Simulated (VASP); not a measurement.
# InCuO3 (R3m) in VASP: single point with PBEsol

Aim: the single point of InCuO3 with PBEsol.

Program: VASP 6.6.1. These are calculated values, not measurements. Logs are shortened: lines on timing, memory, paths and dates and some standing lists are left out, and cuts for length are marked.

## 1. The cell of the first run

Symmetry: R3m, No. 160, trigonal system. Conventional cell: a = 3.447 Å, b = 3.447 Å, c = 17.122 Å, α = 90.00°, β = 90.00°, γ = 120.00°. In (site symmetry 3m) has 7 O at 2.18 to 2.65 Å within 2.9 Å. Cu (site symmetry 3m) has 5 O at 1.86 to 1.99 Å within 2.5 Å. Within 2.5 Å of O (site symmetry 3m) lie 1 Cu at 1.86 Å and 3 In at 2.18 Å. Within 2.5 Å of O (site symmetry 3m) lie 1 Cu at 1.88 Å and 3 In at 2.26 Å. Within 2.7 Å of O (site symmetry 3m) lie 3 Cu at 1.99 Å and 1 In at 2.65 Å and 3 O at 2.65 Å.

## 2. Single point, PBEsol

INCAR

```
PREC = Accurate ; ENCUT = 520
EDIFF = 1E-6 ; ISMEAR = -1
SIGMA = 0.1 ; LREAL = F
LASPH = T ; NELM = 60
ALGO = Normal ; ISIF = 2
LWAVE = F ; LCHARG = F
GGA = PS ; NBANDS = 29
```

KPOINTS

```
Automatic mesh
0
Gamma
  8 8 8
```

POSCAR

```
InCuO3
1.0
    1.7236700000      0.9951600000      5.7071900000
   -1.7236700000      0.9951600000      5.7071900000
    0.0000000000     -1.9903200000      5.7071900000
In Cu O
1 1 3
Direct
    0.5021700000      0.5021700000      0.5021700000
    0.9969500000      0.9969500000      0.9969500000
    0.8880900000      0.8880900000      0.8880900000
    0.1065900000      0.1065900000      0.1065900000
    0.6566700000      0.6566700000      0.6566700000
```

Potentials or basis: VASP PAW PBE potentials, release 64 (In_d, Cu, O).

Command:

```sh
cat potpaw_PBE.64/In_d/POTCAR potpaw_PBE.64/Cu/POTCAR potpaw_PBE.64/O/POTCAR > POTCAR
mpirun -np 1 vasp_std > vasp.out
```

OUTCAR:

```text
PREC = Accurate
   ENCUT = 520
   EDIFF = 1E-6
   ISMEAR = -1
   LREAL = F
   LASPH = T
   NELM = 60
   ISIF = 2
   GGA = PS

 ion  position               nearest neighbor table
   1  0.502  0.502  0.502-   3 2.18   3 2.18   3 2.18   4 2.26   4 2.26   4 2.26   5 2.65   2 3.41
                             2 3.41   2 3.41
   2  0.997  0.997  0.997-   3 1.86   4 1.88   5 1.99   5 1.99   5 1.99   1 3.41   1 3.41   1 3.41

   3  0.888  0.888  0.888-   2 1.86   1 2.18   1 2.18   1 2.18
   4  0.107  0.107  0.107-   2 1.88   1 2.26   1 2.26   1 2.26
   5  0.657  0.657  0.657-   2 1.99   2 1.99   2 1.99   1 2.65

  LATTYP: Found a trigonal (rhomboedric) cell.
 ALAT       =     6.0442865080
 COS(alpha) =     0.8373522137

  Lattice vectors:

 A1 = (   1.7236700000,   0.9951600000,   5.7071900000)
 A2 = (  -1.7236700000,   0.9951600000,   5.7071900000)
 A3 = (   0.0000000000,  -1.9903200000,   5.7071900000)

Analysis of symmetry for initial positions (statically):
=====================================================================
 Subroutine PRICEL returns:
 Original cell was already a primitive cell.

 Routine SETGRP: Setting up the symmetry group for a
 trigonal (rhombohedral) supercell.

 Subroutine GETGRP returns: Found  6 space group operations
 (whereof  6 operations were pure point group operations)
 out of a pool of 12 trial point group operations.

The static configuration has the point symmetry C_3v.

Analysis of symmetry for dynamics (positions and initial velocities):
=====================================================================
 Subroutine PRICEL returns:
 Original cell was already a primitive cell.

 Routine SETGRP: Setting up the symmetry group for a
 trigonal (rhombohedral) supercell.

 Subroutine GETGRP returns: Found  6 space group operations
 (whereof  6 operations were pure point group operations)
 out of a pool of 12 trial point group operations.

The dynamic configuration has the point symmetry C_3v.

 Subroutine INISYM returns: Found  6 space group operations
 (whereof  6 operations are pure point group operations),
 and found     1 'primitive' translations

----------------------------------------------------------------------------------------

                                     Primitive cell

  volume of cell :      58.7382

  direct lattice vectors                    reciprocal lattice vectors
     1.723670000  0.995160000  5.707190000     0.290078727  0.167477257  0.058405859
    -1.723670000  0.995160000  5.707190000    -0.290078727  0.167477257  0.058405859
     0.000000000 -1.990320000  5.707190000     0.000000000 -0.334954513  0.058405859

  length of vectors
     6.044286508  6.044286508  6.044285847     0.340008153  0.340008153  0.340008486

  position of ions in fractional coordinates (direct lattice)
     0.502170000  0.502170000  0.502170000
     0.996950000  0.996950000  0.996950000
     0.888090000  0.888090000  0.888090000
     0.106590000  0.106590000  0.106590000
     0.656670000  0.656670000  0.656670000

  ion indices of the primitive-cell ions
   primitive index   ion index
                 1           1
                 2           2
                 3           3
                 4           4
                 5           5

----------------------------------------------------------------------------------------

 KPOINTS: Automatic mesh

Automatic generation of k-mesh.
 Grid dimensions read from file:
 generate k-points for:    8    8    8

 Generating k-lattice:

  Cartesian coordinates                     Fractional coordinates (reciprocal lattice)
     0.036259841  0.020934657  0.007300732     0.125000000  0.000000000 -0.000000000
    -0.036259841  0.020934657  0.007300732     0.000000000  0.125000000 -0.000000000
     0.000000000 -0.041869314  0.007300732    -0.000000000 -0.000000000  0.125000000

  Length of vectors
     0.042501019  0.042501019  0.042501061

  Shift w.r.t. Gamma in fractional coordinates (k-lattice)
     0.000000000  0.000000000  0.000000000

 Subroutine IBZKPT returns following result:
 ===========================================

 Found     65 irreducible k-points:

 Following reciprocal coordinates:
            Coordinates               Weight
  0.000000  0.000000  0.000000      1.000000
  0.125000  0.000000  0.000000      6.000000
  0.250000  0.000000  0.000000      6.000000
  0.375000  0.000000  0.000000      6.000000
  0.500000  0.000000  0.000000      3.000000
  0.125000  0.125000  0.000000      6.000000
[... 16 lines left out ...]
  0.250000  0.125000  0.125000      6.000000
  0.375000  0.125000  0.125000      6.000000
 [... further k-points ...]
   k-points           NKPTS =     65   k-points in BZ     NKDIM =     65   number of bands    NBANDS=     29
   number of dos      NEDOS =    301   number of ions     NIONS =      5
   total plane-waves  NPLWV = 110592
   dimension x,y,z NGX =    48 NGY =   48 NGZ =   48
   dimension x,y,z NGXF=    96 NGYF=   96 NGZF=   96
   ions per type =               1   1   3
   NGX,Y,Z   is equivalent  to a cutoff of  13.20, 13.20, 13.20 a.u.
   NGXF,Y,Z  is equivalent  to a cutoff of  26.40, 26.40, 26.40 a.u.
 SYSTEM =  unknown system
   PREC   = accura    normal or accurate (medium, high low for compatibility)
   ISTART =      0    job   : 0-new  1-cont  2-samecut
   ICHARG =      2    charge: 1-file 2-atom 10-const
   ISPIN  =      1    spin polarized calculation?
   LNONCOLLINEAR =      F non collinear calculations
   LSORBIT =      F    spin-orbit coupling
   LASPH  =      T    aspherical Exc in radial PAW
   ENCUT  =  520.0 eV  38.22 Ry    6.18 a.u.  11.24 11.24 11.24*2*pi/ulx,y,z
   NELM   =     60;   NELMIN=  2; NELMDL= -5     # of ELM steps
   EDIFF  = 0.1E-05   stopping-criterion for ELM
   LREAL  =      F    real-space projection
[... 7 lines left out ...]
   TEBEG  =    0.0;   TEEND  =   0.0 temperature during run
   PSTRESS=    0.0 pullay stress
   NELECT =      42.0000    total number of electrons
   NUPDOWN=      -1.0000    fix difference up-down
   EMIN   =  10.00;   EMAX   =-10.00  energy-range for DOS
   EFERMI =   0.00;   METHOD = LEGACY
   ISMEAR =    -1;   SIGMA  =   0.10  broadening in eV -4-tet -1-fermi 0-gaus
   EFERMI_NEDOS =   21; number of points for ismear=-14 and -15
   IALGO  =     38    algorithm
   IMIX   =      4    mixing-type and parameters
     AMIX     =   0.40;   BMIX     =  1.00
     AMIX_MAG =   1.60;   BMIX_MAG =  1.00
  volume/ion in A,a.u.               =      11.75        79.28
  Fermi-wavevector in a.u.,A,eV,Ry     =   1.463921  2.766410 29.158176  2.143066
  Thomas-Fermi vector in A             =   2.579959
   LORBIT       =      0    0 simple, 1 ext, 2 COOP (PROOUT), +10 PAW based schemes
   GGA     = PS    functional components
   LHFCALC =     F    Hartree Fock is set to
   AEXX    =    0.0000 exact exchange contribution
   IVDW    =     0    specifies the selected vdW correction
   LEPSILON=     F    determine dielectric tensor
   LRPA    =     F    only Hartree local field effects (RPA)
 non-spin polarized calculation
  energy-cutoff  :      520.00
  volume of cell :       58.74
 maximum number of plane-waves:      1604
 NGX is ok and might be reduce to    48
   NGX = 23   NGY = 23   NGZ = 23

 number of electron      41.9999999 magnetization

 Free energy of the ion-electron system (eV)
  ---------------------------------------------------
  ext. energy  EPLUGINS =         0.00000000
  ---------------------------------------------------
  free energy    TOTEN  =       -27.93212125 eV

  energy without entropy =      -27.87152377  energy(sigma->0) =      -27.90182251

 E-fermi :   5.1941     XC(G=0): -11.4435

 val. band max:        5.1885599677   @ k =   0.1250   0.0000   0.0000
 cond. band min:       5.2315483746   @ k =   0.1250   0.1250   0.0000
 fundamental gap:      0.0429884069
 Fermi energy:         5.1940668959

 k-point     1 :       0.0000    0.0000    0.0000
  band No.  band energies     occupation
      1     -13.8971      2.00000
      2     -12.3053      2.00000
      3     -11.9509      2.00000
      4      -8.3573      2.00000
      5      -8.3573      2.00000
      6      -8.0957      2.00000
[... 21 lines left out ...]
     28      18.1054      0.00000
     29      18.1054      0.00000

 k-point     2 :       0.1250    0.0000    0.0000
  band No.  band energies     occupation
      1     -13.7955      2.00000
      2     -12.3914      2.00000
      3     -11.9184      2.00000
      4      -8.3152      2.00000
      5      -8.2386      2.00000
      6      -8.0812      2.00000
[... 21 lines left out ...]
     28      17.1164      0.00000
     29      18.3919      0.00000

 k-point     3 :       0.2500    0.0000    0.0000
  band No.  band energies     occupation
      1     -13.5351      2.00000
      2     -12.5668      2.00000
      3     -11.8589      2.00000
      4      -8.2309      2.00000
      5      -8.1577      2.00000
      6      -8.0324      2.00000
[... 21 lines left out ...]
     28      16.4234      0.00000
     29      17.8479      0.00000

 k-point     4 :       0.3750    0.0000    0.0000
  band No.  band energies     occupation
      1     -13.2643      2.00000
      2     -12.6864      2.00000
      3     -11.8329      2.00000
      4      -8.2069      2.00000
      5      -8.1909      2.00000
      6      -7.9693      2.00000
[... 21 lines left out ...]
     28      16.9697      0.00000
     29      17.0223      0.00000

 k-point     5 :       0.5000    0.0000    0.0000
  band No.  band energies     occupation
      1     -13.1671      2.00000
      2     -12.6952      2.00000
      3     -11.8390      2.00000
      4      -8.2335      2.00000
      5      -8.1871      2.00000
      6      -7.9433      2.00000
[... 21 lines left out ...]
     28      16.4626      0.00000
     29      17.2229      0.00000
[... 510 lines left out ...]
     28      16.5728      0.00000
     29      17.0527      0.00000

 k-point    22 :       0.1250    0.1250    0.1250
  band No.  band energies     occupation
      1     -13.8699      2.00000
      2     -12.4225      2.00000
      3     -11.8646      2.00000
      4      -8.3572      2.00000
      5      -8.3572      2.00000
      6      -8.1011      2.00000
[... 21 lines left out ...]
     28      18.1151      0.00000
     29      18.1152      0.00000

 k-point    23 :       0.2500    0.1250    0.1250
  band No.  band energies     occupation
      1     -13.7523      2.00000
      2     -12.5219      2.00000
      3     -11.8370      2.00000
      4      -8.3150      2.00000
      5      -8.2401      2.00000
      6      -8.0861      2.00000
[... 21 lines left out ...]
     28      17.1402      0.00000
     29      18.3981      0.00000

 k-point    24 :       0.3750    0.1250    0.1250
  band No.  band energies     occupation
      1     -13.4839      2.00000
      2     -12.6569      2.00000
      3     -11.8275      2.00000
      4      -8.2306      2.00000
      5      -8.1596      2.00000
      6      -8.0351      2.00000
[... 21 lines left out ...]
     28      16.4774      0.00000
     29      17.7715      0.00000

 [... further k-points ...]

------------------------ aborting loop because EDIFF is reached ----------------------------------------

  FORCE on cell =-STRESS in cart. coord.  units (eV):
  Direction    XX          YY          ZZ          XY          YZ          ZX
  --------------------------------------------------------------------------------------
  -------------------------------------------------------------------------------------
  Total       -2.3060718     -2.3060656     -2.1528707      0.0000000      0.0000000      0.0000000
  in kB      -62.9017580    -62.9015888    -58.7229560      0.0000000      0.0000000      0.0000000
  external PRESSURE =     -61.5087676 kB  Pullay stress =       0.0000000 kB

 VOLUME and BASIS-vectors are now :
 -----------------------------------------------------------------------------
  energy-cutoff  :      520.00
  volume of cell :       58.74
      direct lattice vectors                 reciprocal lattice vectors
     1.723670000  0.995160000  5.707190000     0.290078727  0.167477257  0.058405859
    -1.723670000  0.995160000  5.707190000    -0.290078727  0.167477257  0.058405859
     0.000000000 -1.990320000  5.707190000     0.000000000 -0.334954513  0.058405859

 POSITION                                       TOTAL-FORCE (eV/Angst)
 -----------------------------------------------------------------------------------
      0.00000      0.00000      8.59794         0.000000     -0.000000      0.018934
      0.00000      0.00000     17.06935         0.000000     -0.000000      0.072874
      0.00000      0.00000     15.20550         0.000000     -0.000000     -0.070276
      0.00000      0.00000      1.82499         0.000000     -0.000000     -0.003409
      0.00000      0.00000     11.24322         0.000000      0.000000     -0.018123
 -----------------------------------------------------------------------------------
    total drift:                                0.000000     -0.000021      0.001001

  FREE ENERGIE OF THE ION-ELECTRON SYSTEM (eV)
  ---------------------------------------------------
  free  energy   TOTEN  =       -27.9321212464 eV

  energy  without entropy=      -27.8715237684  energy(sigma->0) =      -27.90182251
```

Run time: 6 min. Hardware: 1 thread of Intel Xeon Platinum 8259CL at 2.50GHz (Skylake/Cascade Lake), shared host; peak memory 0.38 GiB.

Results:

```
Free energy            : -27.9321 eV
Pressure               : -6.2 GPa
Largest force          : 0.073 eV/Å
Band gap on the k mesh : zero (bands 21 and 22 overlap by 0.33 eV)
```

Forces in eV/Å, atoms in the order of the input:
```
In   0.000  0.000  0.019
Cu   0.000  0.000  0.073
O    0.000  0.000 -0.070
O    0.000  0.000 -0.003
O    0.000  0.000 -0.018
```

Levels at points of the mesh, in eV from the Fermi level:
```
           k point  band 17  band 18  band 19  band 20  band 21  band 22  band 23  band 24  band 25  band 26
(0.00, 0.00, 0.00)    -1.78    -1.29    -1.29    -1.01     0.28     0.28     1.14     5.78     6.75    10.23
(0.50, 0.00, 0.00)    -2.31    -2.21    -2.09    -0.95    -0.84     0.17     4.60     6.64     7.77     9.10
(0.50, 0.50, 0.00)    -2.94    -2.48    -1.22    -1.00    -0.99     0.52     4.61     6.63     7.51     9.73
(0.50, 0.50, 0.50)    -2.13    -1.60    -1.60    -1.13     0.28     0.28     2.76     4.60     6.70    10.40
```

Caveat: the cell stands under tension; the PAW data sets were made with another functional, which shifts forces and pressure a little; spin-orbit coupling is left out, which moves the levels of the heavy elements; semilocal functionals often make such compounds metallic where correlation or magnetic order opens a gap, which also shifts bond lengths.

The gap in the log of VASP goes by the Fermi energy; the results here count the filled bands.